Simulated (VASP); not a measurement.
# HfOs (Pm-3m) in VASP: single point with r2SCAN

Aim: the single point of HfOs with r2SCAN.

All numbers are computed with VASP 6.6.1; they aren't measurements. Logs are shortened: lines on timing, memory, paths and dates and some standing lists are left out, and cuts for length are marked.

## 1. The cell of the first run

Symmetry: Pm-3m, No. 221, cubic system. Conventional cell: a = 3.127 Å, b = 3.127 Å, c = 3.127 Å, α = 90.00°, β = 90.00°, γ = 90.00°. Within 3.6 Å of Hf (site symmetry m-3m) lie 8 Os at 2.71 Å and 6 Hf at 3.13 Å. Os (site symmetry m-3m) has 8 Hf at 2.71 Å and 6 Os at 3.13 Å within 3.6 Å.

## 2. Single point, r2SCAN

The input, POSCAR:

```
HfOs
1.0
    3.1272201167      0.0000000000      0.0000000000
    0.0000000000      3.1272201167      0.0000000000
    0.0000000000      0.0000000000      3.1272201167
Hf Os
1 1
Direct
    0.0000000000      0.0000000000      0.0000000000
    0.5000000000      0.5000000000      0.5000000000
```

The input, INCAR.step1:

```
SYSTEM = HfOs
  PREC = Accurate
  ENCUT = 660
  ISMEAR = 0
  SIGMA = 0.05
  LREAL = .False.
  LASPH = .True.
  NELM = 120
  NBANDS = 16
  GGA = PE
  ALGO = Normal
  EDIFF = 1E-5
  LWAVE = .True.
  LCHARG = .False.
  GGA_COMPAT = .False.
```

The input, INCAR.step2:

```
SYSTEM = HfOs
  PREC = Accurate
  ENCUT = 660
  EDIFF = 1E-6
  ISMEAR = 0
  SIGMA = 0.05
  LREAL = .False.
  LASPH = .True.
  NELM = 120
  ALGO = Normal
  ISIF = 2
  LWAVE = .False.
  LCHARG = .False.
  METAGGA = R2SCAN
  LMIXTAU = .True.
  NBANDS = 16
  ISTART = 1
  GGA_COMPAT = .False.
```

The input, KPOINTS:

```
regular mesh
0
Gamma
  10 10 10
  0 0 0
```

Potentials or basis: VASP PAW PBE potentials, release 64 (Hf_pv, Os).

The run is started by

```console
> cat potpaw_PBE.64/Hf_pv/POTCAR potpaw_PBE.64/Os/POTCAR > POTCAR
> cp INCAR.step1 INCAR
> mpirun -np 1 vasp_std > vasp.out
> cp INCAR.step2 INCAR
> mpirun -np 1 vasp_std > vasp.out
```

OUTCAR:

```text
SYSTEM = HfOs
   PREC = Accurate
   ENCUT = 660
   EDIFF = 1E-6
   ISMEAR = 0
   LREAL = .False.
   LASPH = .True.
   NELM = 120
   ISIF = 2
   METAGGA = R2SCAN
   ISTART = 1

 ion  position               nearest neighbor table
   1  0.000  0.000  0.000-   2 2.71   2 2.71   2 2.71   2 2.71   2 2.71   2 2.71   2 2.71   2 2.71

   2  0.500  0.500  0.500-   1 2.71   1 2.71   1 2.71   1 2.71   1 2.71   1 2.71   1 2.71   1 2.71

  LATTYP: Found a simple cubic cell.
 ALAT       =     3.1272201167

  Lattice vectors:

 A1 = (   3.1272201167,   0.0000000000,   0.0000000000)
 A2 = (   0.0000000000,   3.1272201167,   0.0000000000)
 A3 = (   0.0000000000,   0.0000000000,   3.1272201167)

Analysis of symmetry for initial positions (statically):
=====================================================================
 Subroutine PRICEL returns:
 Original cell was already a primitive cell.

 Routine SETGRP: Setting up the symmetry group for a
 simple cubic supercell.

 Subroutine GETGRP returns: Found 48 space group operations
 (whereof 48 operations were pure point group operations)
 out of a pool of 48 trial point group operations.

The static configuration has the point symmetry O_h .

Analysis of symmetry for dynamics (positions and initial velocities):
=====================================================================
 Subroutine PRICEL returns:
 Original cell was already a primitive cell.

 Routine SETGRP: Setting up the symmetry group for a
 simple cubic supercell.

 Subroutine GETGRP returns: Found 48 space group operations
 (whereof 48 operations were pure point group operations)
 out of a pool of 48 trial point group operations.

The dynamic configuration has the point symmetry O_h .

 Subroutine INISYM returns: Found 48 space group operations
 (whereof 48 operations are pure point group operations),
 and found     1 'primitive' translations

----------------------------------------------------------------------------------------

                                     Primitive cell

  volume of cell :      30.5827

  direct lattice vectors                    reciprocal lattice vectors
     3.127220117  0.000000000  0.000000000     0.319772821  0.000000000  0.000000000
     0.000000000  3.127220117  0.000000000     0.000000000  0.319772821  0.000000000
     0.000000000  0.000000000  3.127220117     0.000000000  0.000000000  0.319772821

  length of vectors
     3.127220117  3.127220117  3.127220117     0.319772821  0.319772821  0.319772821

[... 81 lines left out ...]
   LREAL  =      F    real-space projection
   EDIFFG = 0.1E-04   stopping-criterion for IOM
   NSW    =      0    number of steps for IOM
   IBRION =     -1    ionic relax: 0-MD 1-quasi-New 2-CG
   NFREE  =      0    steps in history (QN), initial steepest desc. (CG)
   ISIF   =      2    stress and relaxation
   ISYM   =      2    0-nonsym 1-usesym 2-fastsym
   POTIM  = 0.5000    time-step for ionic-motion
   TEBEG  =    0.0;   TEEND  =   0.0 temperature during run
   PSTRESS=    0.0 pullay stress
   NELECT =      18.0000    total number of electrons
   NUPDOWN=      -1.0000    fix difference up-down
   EMIN   =  10.00;   EMAX   =-10.00  energy-range for DOS
   EFERMI =   0.00;   METHOD = LEGACY
   ISMEAR =     0;   SIGMA  =   0.05  broadening in eV -4-tet -1-fermi 0-gaus
   EFERMI_NEDOS =   21; number of points for ismear=-14 and -15
   IALGO  =     38    algorithm
   IMIX   =      4    mixing-type and parameters
     AMIX     =   0.40;   BMIX     =  1.00
     AMIX_MAG =   1.60;   BMIX_MAG =  1.00
  volume/ion in A,a.u.               =      15.29       103.19
  Fermi-wavevector in a.u.,A,eV,Ry     =   1.371957  2.592623 25.609790  1.882266
  Thomas-Fermi vector in A             =   2.497607
   LORBIT       =      0    0 simple, 1 ext, 2 COOP (PROOUT), +10 PAW based schemes
   METAGGA = R2SCAN    functional components
   LHFCALC =     F    Hartree Fock is set to
   AEXX    =    0.0000 exact exchange contribution
   IVDW    =     0    specifies the selected vdW correction
   LEPSILON=     F    determine dielectric tensor
   LRPA    =     F    only Hartree local field effects (RPA)
 non-spin polarized calculation
 Gauss-broadening in eV      SIGMA  =   0.05
  energy-cutoff  :      660.00
  volume of cell :       30.58
 maximum number of plane-waves:      1208
 NGX is ok and might be reduce to    28
   NGX = 13   NGY = 13   NGZ = 13

 number of electron      18.0000000 magnetization

 Free energy of the ion-electron system (eV)
  ---------------------------------------------------
  ext. energy  EPLUGINS =         0.00000000
  ---------------------------------------------------
  free energy    TOTEN  =       -99.52371552 eV

  energy without entropy =      -99.52344577  energy(sigma->0) =      -99.52358064

 E-fermi :   8.1399     XC(G=0): -14.4749

 val. band max:        8.1160422519   @ k =   0.5000   0.1000   0.1000
 cond. band min:       8.3100920758   @ k =   0.5000   0.4000   0.1000
 fundamental gap:      0.1940498239
 Fermi energy:         8.1398924118

 k-point     1 :       0.0000    0.0000    0.0000
  band No.  band energies     occupation
      1     -23.1079      2.00000
      2     -23.1079      2.00000
      3     -23.1079      2.00000
      4      -1.9134      2.00000
      5       1.7501      2.00000
      6       1.7501      2.00000
[... 433 lines left out ...]
      3     -23.1436      2.00000
      4       0.6173      2.00000
      5       3.0512      2.00000
      6       3.4259      2.00000
[... 8 lines left out ...]
     15      16.0915      0.00000
     16      20.5626      0.00000

 [... further k-points ...]

------------------------ aborting loop because EDIFF is reached ----------------------------------------

  FORCE on cell =-STRESS in cart. coord.  units (eV):
  Direction    XX          YY          ZZ          XY          YZ          ZX
  --------------------------------------------------------------------------------------
  -------------------------------------------------------------------------------------
  Total        5.9598660      5.9598660      5.9598660     -0.0000000     -0.0000000      0.0000000
  in kB      312.2279117    312.2279117    312.2279117     -0.0000000     -0.0000000      0.0000000
  external PRESSURE =     312.2279117 kB  Pullay stress =       0.0000000 kB

 VOLUME and BASIS-vectors are now :
 -----------------------------------------------------------------------------
  energy-cutoff  :      660.00
  volume of cell :       30.58
      direct lattice vectors                 reciprocal lattice vectors
     3.127220117  0.000000000  0.000000000     0.319772821  0.000000000  0.000000000
     0.000000000  3.127220117  0.000000000     0.000000000  0.319772821  0.000000000
     0.000000000  0.000000000  3.127220117     0.000000000  0.000000000  0.319772821

 POSITION                                       TOTAL-FORCE (eV/Angst)
 -----------------------------------------------------------------------------------
      0.00000      0.00000      0.00000         0.000000      0.000000      0.000000
      1.56361      1.56361      1.56361         0.000000      0.000000      0.000000
 -----------------------------------------------------------------------------------
    total drift:                               -0.000000      0.000000      0.000000

  FREE ENERGIE OF THE ION-ELECTRON SYSTEM (eV)
  ---------------------------------------------------
  free  energy   TOTEN  =       -99.5237155159 eV

  energy  without entropy=      -99.5234457672  energy(sigma->0) =      -99.52358064
```

It took 2.9 min on 1 thread of Intel Xeon 8481C, shared host; peak memory 0.19 GiB.

Results:

```
Free energy            : -99.5237 eV
Pressure               : 31.2 GPa
Band gap on the k mesh : zero (bands 9 and 10 overlap by 1.96 eV)
```

Caveat: the cell stands under pressure; the PAW data sets were made with another functional, which shifts forces and pressure a little; spin-orbit coupling is left out, which moves the levels of the heavy elements.

The gap in the log of VASP goes by the Fermi energy; the results here count the filled bands.